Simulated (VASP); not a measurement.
**How U changes CoSi**

Aim: follow the moments and the gap of CoSi as U grows. The start is a cell from a database of measured crystal structures.

Calculated with VASP 6.6.1; PBE, spin-polarised from a ferromagnetic start; plane waves and PAW (Co, Si), in the first sound run; inputs show where later runs differ.

The database entry behind the starting cell differs from later determinations by our own check (0.1 to 0.3 % short, probably kX units), so it need not match the best structure at ambient conditions.

**1. The structure**

It takes space group P2_13 (No. 198, cubic). Conventional cell: a = 4.438 Å, b = 4.438 Å, c = 4.438 Å, α = 90.00°, β = 90.00°, γ = 90.00°. Nearest to Co lie 7 Si at 2.28 to 2.47 Å. Si has 7 Co at 2.28 to 2.47 Å nearest. Farther neighbours are not listed.

**2. Series over U, start order fm, U 0**

U penalises partly filled orbitals; repeating the run over U shows how far moments and gap depend on it.

The input, INCAR:

```
SYSTEM = CoSi
PREC = Normal
ENCUT = 350
EDIFF = 1E-06
NELM = 150
ISMEAR = 0
SIGMA = 0.05
LREAL = .FALSE.
ALGO = Normal
GGA = PE
NBANDS = 40
ISPIN = 2
MAGMOM = 2 2 2 2 0 0 0 0
LASPH = .TRUE.
LMAXMIX = 4
LORBIT = 11
LWAVE = .FALSE.
LCHARG = .FALSE.
AMIX = 0.2
BMIX = 1E-04
AMIX_MAG = 0.8
BMIX_MAG = 1E-04
NEDOS = 1200
```

The input, POSCAR:

```
CoSi
1.0
    4.4380000000      0.0000000000      0.0000000000
    0.0000000000      4.4380000000      0.0000000000
    0.0000000000      0.0000000000      4.4380000000
Co Si
4 4
Direct
    0.8600000000      0.6400000000      0.3600000000
    0.6400000000      0.3600000000      0.8600000000
    0.3600000000      0.8600000000      0.6400000000
    0.1400000000      0.1400000000      0.1400000000
    0.1570000000      0.3430000000      0.6570000000
    0.3430000000      0.6570000000      0.1570000000
    0.6570000000      0.1570000000      0.3430000000
    0.8430000000      0.8430000000      0.8430000000
```

The input, KPOINTS:

```
Automatic mesh
0
Gamma
4 4 4
0 0 0
```

Potentials, in the order of the species: Co and Si (PBE family, release 64).

On the command line:

```
$ mpirun -np 1 vasp_std
```

Log:

```text
[banner, memory and clock lines left out]
running    1 mpi-ranks, on    1 nodes
 distrk:  each k-point on    1 cores,    1 groups
 distr:  one band on    1 cores,    1 groups

 POSCAR found type information on POSCAR CoSi
 POSCAR found :  2 types and       8 ions
 LDA part: xc-table for (Slater+PW92), standard interpolation
 POSCAR, INCAR and KPOINTS ok, starting setup
 FFT: planning ... GRIDC
 FFT: planning ... GRID_SOFT
 FFT: planning ... GRID
 WAVECAR not read
 entering main loop
       N       E                     dE             d eps       ncg     rms          rms(c)
DAV:   1     0.288161168230E+03    0.28816E+03   -0.16478E+04  1760   0.110E+03
DAV:   2    -0.372736841032E+02   -0.32543E+03   -0.30412E+03  1768   0.285E+02
DAV:   3    -0.586025865965E+02   -0.21329E+02   -0.20358E+02  2112   0.875E+01
DAV:   4    -0.592301589953E+02   -0.62757E+00   -0.62507E+00  2064   0.142E+01
DAV:   5    -0.592535825670E+02   -0.23424E-01   -0.23418E-01  2320   0.257E+00    0.298E+01
DAV:   6    -0.553984899756E+02    0.38551E+01   -0.25265E+01  2232   0.667E+01    0.146E+01
DAV:   7    -0.547762477361E+02    0.62224E+00   -0.38130E+00  2232   0.262E+01    0.103E+01
DAV:   8    -0.547663783193E+02    0.98694E-02   -0.79848E-01  2592   0.751E+00    0.442E+00
DAV:   9    -0.547455019286E+02    0.20876E-01   -0.14777E-01  2288   0.409E+00    0.221E+00
DAV:  10    -0.547387410343E+02    0.67609E-02   -0.11290E-02  2016   0.714E-01    0.951E-01
DAV:  11    -0.547376448457E+02    0.10962E-02   -0.20776E-03  2584   0.403E-01    0.461E-01
DAV:  12    -0.547376702753E+02   -0.25430E-04   -0.28127E-03  2432   0.558E-01    0.192E-01
DAV:  13    -0.547377484072E+02   -0.78132E-04   -0.53637E-04  2160   0.179E-01    0.807E-02
DAV:  14    -0.547377656536E+02   -0.17246E-04   -0.56624E-05  2104   0.664E-02    0.328E-02
DAV:  15    -0.547377713081E+02   -0.56545E-05   -0.24294E-05  2408   0.495E-02    0.179E-02
DAV:  16    -0.547377687767E+02    0.25314E-05   -0.41611E-06  1648   0.217E-02    0.635E-03
DAV:  17    -0.547377683620E+02    0.41466E-06   -0.10940E-06   880   0.117E-02
   1 F= -.54737768E+02 E0= -.54736008E+02  d E =-.352082E-02  mag=     0.0003
```

It took 32 s on 1 MPI rank of AMD EPYC 7R43, shared host; peak memory 0.12 GiB.

Lines that name or quote the potential files are left out of all logs, and their timing lines are given in words.

From OUTCAR (step 2):

```text
ion  position               nearest neighbor table
   1  0.860  0.640  0.360-   5 2.28   6 2.33   7 2.33   8 2.33   7 2.47   8 2.47   6 2.47   2 2.72
                             2 2.72   4 2.72   4 2.72   3 2.72   3 2.72
   2  0.640  0.360  0.860-   6 2.28   5 2.33   7 2.33   8 2.33   5 2.47   7 2.47   8 2.47   1 2.72
                             1 2.72   3 2.72   3 2.72   4 2.72   4 2.72
   3  0.360  0.860  0.640-   7 2.28   6 2.33   5 2.33   8 2.33   6 2.47   5 2.47   8 2.47   4 2.72
                             2 2.72   2 2.72   4 2.72   1 2.72   1 2.72
   4  0.140  0.140  0.140-   8 2.28   6 2.33   7 2.33   5 2.33   6 2.47   5 2.47   7 2.47   1 2.72
                             3 2.72   3 2.72   1 2.72   2 2.72   2 2.72
   5  0.157  0.343  0.657-   1 2.28   2 2.33   3 2.33   4 2.33   3 2.47   4 2.47   2 2.47   8 2.75
                             6 2.75   6 2.75   8 2.75   7 2.75   7 2.75
   6  0.343  0.657  0.157-   2 2.28   1 2.33   3 2.33   4 2.33   1 2.47   3 2.47   4 2.47   8 2.75
                             5 2.75   5 2.75   7 2.75   7 2.75   8 2.75
   7  0.657  0.157  0.343-   3 2.28   2 2.33   1 2.33   4 2.33   2 2.47   1 2.47   4 2.47   8 2.75
                             8 2.75   5 2.75   6 2.75   6 2.75   5 2.75
   8  0.843  0.843  0.843-   4 2.28   2 2.33   3 2.33   1 2.33   2 2.47   1 2.47   3 2.47   5 2.75
                             6 2.75   7 2.75   7 2.75   5 2.75   6 2.75

  LATTYP: Found a simple cubic cell.
 ALAT       =     4.4380000000

 Subroutine GETGRP returns: Found 12 space group operations
 (whereof  3 operations were pure point group operations)

The static configuration has the point symmetry C_3 .
 The point group associated with its full space group is T   .

 Found     11 irreducible k-points:

   k-points           NKPTS =     11   k-points in BZ     NKDIM =     11   number of bands    NBANDS=     40

   dimension x,y,z NGX =    20 NGY =   20 NGZ =   20
   dimension x,y,z NGXF=    40 NGYF=   40 NGZF=   40

   ENCUT  =  350.0 eV  25.72 Ry    5.07 a.u.   6.77  6.77  6.77*2*pi/ulx,y,z

   NELECT =      52.0000    total number of electrons

 k-points in reciprocal lattice and weights: Automatic mesh
   0.00000000  0.00000000  0.00000000       0.016
   0.25000000  0.00000000  0.00000000       0.094
   0.50000000  0.00000000  0.00000000       0.047
   0.25000000  0.25000000  0.00000000       0.188
   0.50000000  0.25000000  0.00000000       0.094
  -0.25000000  0.50000000  0.00000000       0.094
   0.50000000  0.50000000  0.00000000       0.047
   0.25000000  0.25000000  0.25000000       0.125
   0.50000000  0.25000000  0.25000000       0.188
   0.50000000  0.50000000  0.25000000       0.094
   0.50000000  0.50000000  0.50000000       0.016

 average (electrostatic) potential at core
       1 -76.3882       2 -76.3882       3 -76.3882       4 -76.3882       5 -77.7158
       6 -77.7158       7 -77.7158       8 -77.7158

 E-fermi :  12.0547

 spin component 1
 k-point     1 :       0.0000    0.0000    0.0000
  band No.  band energies     occupation
    ...
     23      11.2909      1.00000
     24      11.2909      1.00000
     25      12.0507      0.54530
     26      12.0507      0.54530
     27      12.0507      0.54530
     28      14.5196      0.00000
     29      14.5196      0.00000
     30      14.5196      0.00000
     31      14.9841      0.00000
     32      14.9841      0.00000
    ...

 k-point     2 :       0.2500    0.0000    0.0000
  band No.  band energies     occupation
    ...
     22      11.1874      1.00000
     23      11.2995      1.00000
     24      11.4132      1.00000
     25      11.7343      1.00000
     26      11.8856      1.00000
     27      12.7927      0.00000
     28      13.6820      0.00000
     29      13.7103      0.00000
     30      13.9715      0.00000
     31      14.4392      0.00000
    ...

 k-point     3 :       0.5000    0.0000    0.0000
  band No.  band energies     occupation
    ...
     22      11.0231      1.00000
     23      11.3939      1.00000
     24      11.3939      1.00000
     25      11.5941      1.00000
     26      11.5941      1.00000
     27      13.0520      0.00000
     28      13.0520      0.00000
     29      13.5153      0.00000
     30      13.5153      0.00000
     31      16.3523      0.00000
    ...

 k-point     4 :       0.2500    0.2500    0.0000
  band No.  band energies     occupation
    ...
     22      10.9535      1.00000
     23      11.2054      1.00000
     24      11.3818      1.00000
     25      11.5654      1.00000
     26      11.9133      0.99997
     27      12.8374      0.00000
     28      13.6724      0.00000
     29      13.9902      0.00000
     30      14.1162      0.00000
     31      14.4788      0.00000
    ...

 k-point     5 :       0.5000    0.2500    0.0000
  band No.  band energies     occupation
    ...
     22      10.8068      1.00000
     23      11.1960      1.00000
     24      11.1960      1.00000
     25      11.6854      1.00000
     26      11.6854      1.00000
     27      13.2152      0.00000
     28      13.2152      0.00000
     29      14.2237      0.00000
     30      14.2237      0.00000
     31      14.7446      0.00000
    ...

 k-point     6 :      -0.2500    0.5000    0.0000
  band No.  band energies     occupation
    ...
     22      10.8156      1.00000
     23      11.2314      1.00000
     24      11.2314      1.00000
     25      11.7510      1.00000
     26      11.7510      1.00000
     27      12.9320      0.00000
     28      12.9320      0.00000
     29      14.3518      0.00000
     30      14.3518      0.00000
     31      14.8287      0.00000
    ...

  Total       -0.3843009     -0.3843009     -0.3843009     -0.0000000      0.0000000      0.0000000
  in kB       -7.0440115     -7.0440115     -7.0440115     -0.0000000      0.0000000      0.0000000
  external PRESSURE =      -7.0440115 kB  Pullay stress =       0.0000000 kB

  energy-cutoff  :      350.00
  volume of cell :       87.41
      direct lattice vectors                 reciprocal lattice vectors
     4.438000000  0.000000000  0.000000000     0.225326724  0.000000000  0.000000000
     0.000000000  4.438000000  0.000000000     0.000000000  0.225326724  0.000000000
     0.000000000  0.000000000  4.438000000     0.000000000  0.000000000  0.225326724

 POSITION                                       TOTAL-FORCE (eV/Angst)
 -----------------------------------------------------------------------------------
      3.81668      2.84032      1.59768        -0.157192      0.157192     -0.157192
      2.84032      1.59768      3.81668         0.157192     -0.157192     -0.157192
      1.59768      3.81668      2.84032        -0.157192     -0.157192      0.157192
      0.62132      0.62132      0.62132         0.157192      0.157192      0.157192
      0.69677      1.52223      2.91577         0.019682     -0.019682      0.019682
      1.52223      2.91577      0.69677        -0.019682      0.019682      0.019682
      2.91577      0.69677      1.52223         0.019682      0.019682     -0.019682
      3.74123      3.74123      3.74123        -0.019682     -0.019682     -0.019682
 -----------------------------------------------------------------------------------
    total drift:                                0.000001      0.000004     -0.000000

  FREE ENERGIE OF THE ION-ELECTRON SYSTEM (eV)
  ---------------------------------------------------
  free  energy   TOTEN  =       -54.7377683620 eV

  energy  without entropy=      -54.7342475424  energy(sigma->0) =      -54.73600795

 total charge
# of ion       s       p       d       tot
------------------------------------------
    1        0.435   0.615   7.555   8.604
    2        0.435   0.615   7.555   8.604
    3        0.435   0.615   7.555   8.604
    4        0.435   0.615   7.555   8.604
    5        0.728   0.882   0.000   1.610
    6        0.728   0.882   0.000   1.610
    7        0.728   0.882   0.000   1.610
    8        0.728   0.882   0.000   1.610
--------------------------------------------------
tot          4.650   5.988  30.219  40.857

 magnetization (x)
# of ion       s       p       d       tot
------------------------------------------
    1        0.000   0.000  -0.000  -0.000
    2        0.000   0.000  -0.000  -0.000
    3        0.000   0.000  -0.000  -0.000
    4        0.000   0.000  -0.000  -0.000
    5       -0.000  -0.000   0.000  -0.000
    6       -0.000  -0.000   0.000  -0.000
    7       -0.000  -0.000   0.000  -0.000
    8       -0.000  -0.000   0.000  -0.000
--------------------------------------------------
tot         -0.000  -0.000  -0.000  -0.000

[... 4 further parts left out ...]
```

The k-mesh is coarse for a metal.

Numbers from this step:

```
electronic cycles                               : 17
electrons                                       : 52
free energy (TOTEN)                             : -54.7378 eV
energy at zero smearing                         : -54.7360 eV
Fermi energy                                    : 12.05 eV
labelled metallic, from the levels on this mesh : yes
DOS at the Fermi level                          : 2.925 states/eV/cell
```

The spin moment in the PAW sphere vanishes on all atoms.

The density of states has structure finer than the step of the table below, so its rows give means over 0.5 eV, whole bins alone (the curve runs from -12.0 to 7.95 eV). Peaks (eV: height): total -2.77: 24.2, -2.45: 16.2, -1.24: 18.0, 5.54: 16.2; Co s -6.72: 1.19, -5.43: 0.919, 3.52: 1.35, 5.54: 1.08; Co p -4.55: 1.14, -2.77: 1.25, 5.54: 1.86, 6.50: 1.18; Co d -2.77: 17.0, -1.24: 16.2, -0.84: 12.3, -0.35: 12.0; Si s -11.48: 1.95, -11.08: 2.12, -8.42: 1.76, -8.26: 1.83.

Means over bins of 0.080 eV. Table of density of states by energy, zero at the Fermi level; means over each step; values in states/eV/cell:

```csv
energy (eV),total,Co s,Co p,Co d,Si s,Si p
-11.5,1.52,0.219,0.0990,0.0237,0.481,0.0514
-11.0,1.52,0.183,0.118,0.0319,0.485,0.0576
-10.5,0.908,0.0423,0.102,0.0292,0.318,0.0296
-10.0,1.74,0.0670,0.184,0.0953,0.586,0.0773
-9.5,1.34,0.165,0.0958,0.0822,0.356,0.101
-9.0,1.39,0.155,0.0964,0.112,0.355,0.114
-8.5,2.27,0.121,0.191,0.266,0.654,0.160
-8.0,1.51,0.0983,0.112,0.205,0.403,0.122
-7.5,0.331,0.0520,0.0229,0.0362,0.0723,0.0303
-7.0,2.49,0.209,0.150,0.471,0.506,0.255
-6.5,1.99,0.314,0.140,0.260,0.107,0.365
-6.0,2.02,0.177,0.130,0.461,0.0457,0.412
-5.5,3.32,0.371,0.218,0.849,0.133,0.583
-5.0,2.69,0.150,0.278,0.696,0.0549,0.559
-4.5,5.26,0.267,0.399,1.90,0.227,0.805
-4.0,3.39,0.0502,0.236,1.67,0.0694,0.485
-3.5,6.36,0.0964,0.388,3.60,0.0766,0.692
-3.0,10.4,0.135,0.530,6.92,0.0840,0.623
-2.5,12.6,0.0986,0.607,8.95,0.0496,0.661
-2.0,7.77,0.0272,0.258,6.04,0.0254,0.327
-1.5,10.5,0.0152,0.124,9.29,0.0210,0.171
-1.0,11.0,0.0168,0.162,9.92,0.0302,0.130
-0.5,7.02,0.0247,0.153,6.24,0.0252,0.135
0.0,3.39,0.0271,0.0886,2.89,0.0232,0.112
0.5,2.87,0.0288,0.117,2.16,0.0559,0.178
1.0,2.88,0.0515,0.134,1.96,0.0874,0.225
1.5,2.81,0.0389,0.111,1.75,0.229,0.225
2.0,3.24,0.0763,0.168,1.80,0.275,0.308
2.5,4.80,0.217,0.195,2.20,0.483,0.574
3.0,3.16,0.276,0.142,1.21,0.268,0.409
3.5,4.17,0.424,0.245,1.32,0.285,0.566
4.0,4.01,0.243,0.288,1.13,0.269,0.698
4.5,2.56,0.285,0.178,0.594,0.167,0.392
5.0,2.83,0.115,0.288,0.645,0.133,0.585
5.5,5.40,0.286,0.609,0.988,0.287,1.15
6.0,1.55,0.0880,0.193,0.272,0.0280,0.305
6.5,5.95,0.426,0.676,0.873,0.187,1.08
7.0,1.18,0.0269,0.118,0.195,0.0392,0.297
7.5,2.53,0.149,0.243,0.394,0.0929,0.529
```

Force by atom:

```csv
atom,x (eV/Å),y (eV/Å),z (eV/Å),size
Co1,-0.157,0.157,-0.157,0.272
Co2,0.157,-0.157,-0.157,0.272
Co3,-0.157,-0.157,0.157,0.272
Co4,0.157,0.157,0.157,0.272
Si5,0.020,-0.020,0.020,0.034
Si6,-0.020,0.020,0.020,0.034
Si7,0.020,0.020,-0.020,0.034
Si8,-0.020,-0.020,-0.020,0.034
```

Energy at zero smearing: -54.73601 eV.

(Continued in part 2 of 3.)

[Lines on the potential files, build, host, timing and source positions are cut from VASP's logs without a mark.]

[Logs are printed without paths, hosts, clocks, repeated set-up lines and the standing remarks that a program may print on its own settings, such as how far it seeks lower states.]

[Hosts, paths, dates, database ids (printed as entryN), source tags and the programs' standing remarks are cut or masked in the printed files.]

[In band tables of VASP the shares of atoms and orbitals are scaled to a sum of 1 inside the atoms' spheres.]

[Runs that stopped without an error message from VASP are left out.]
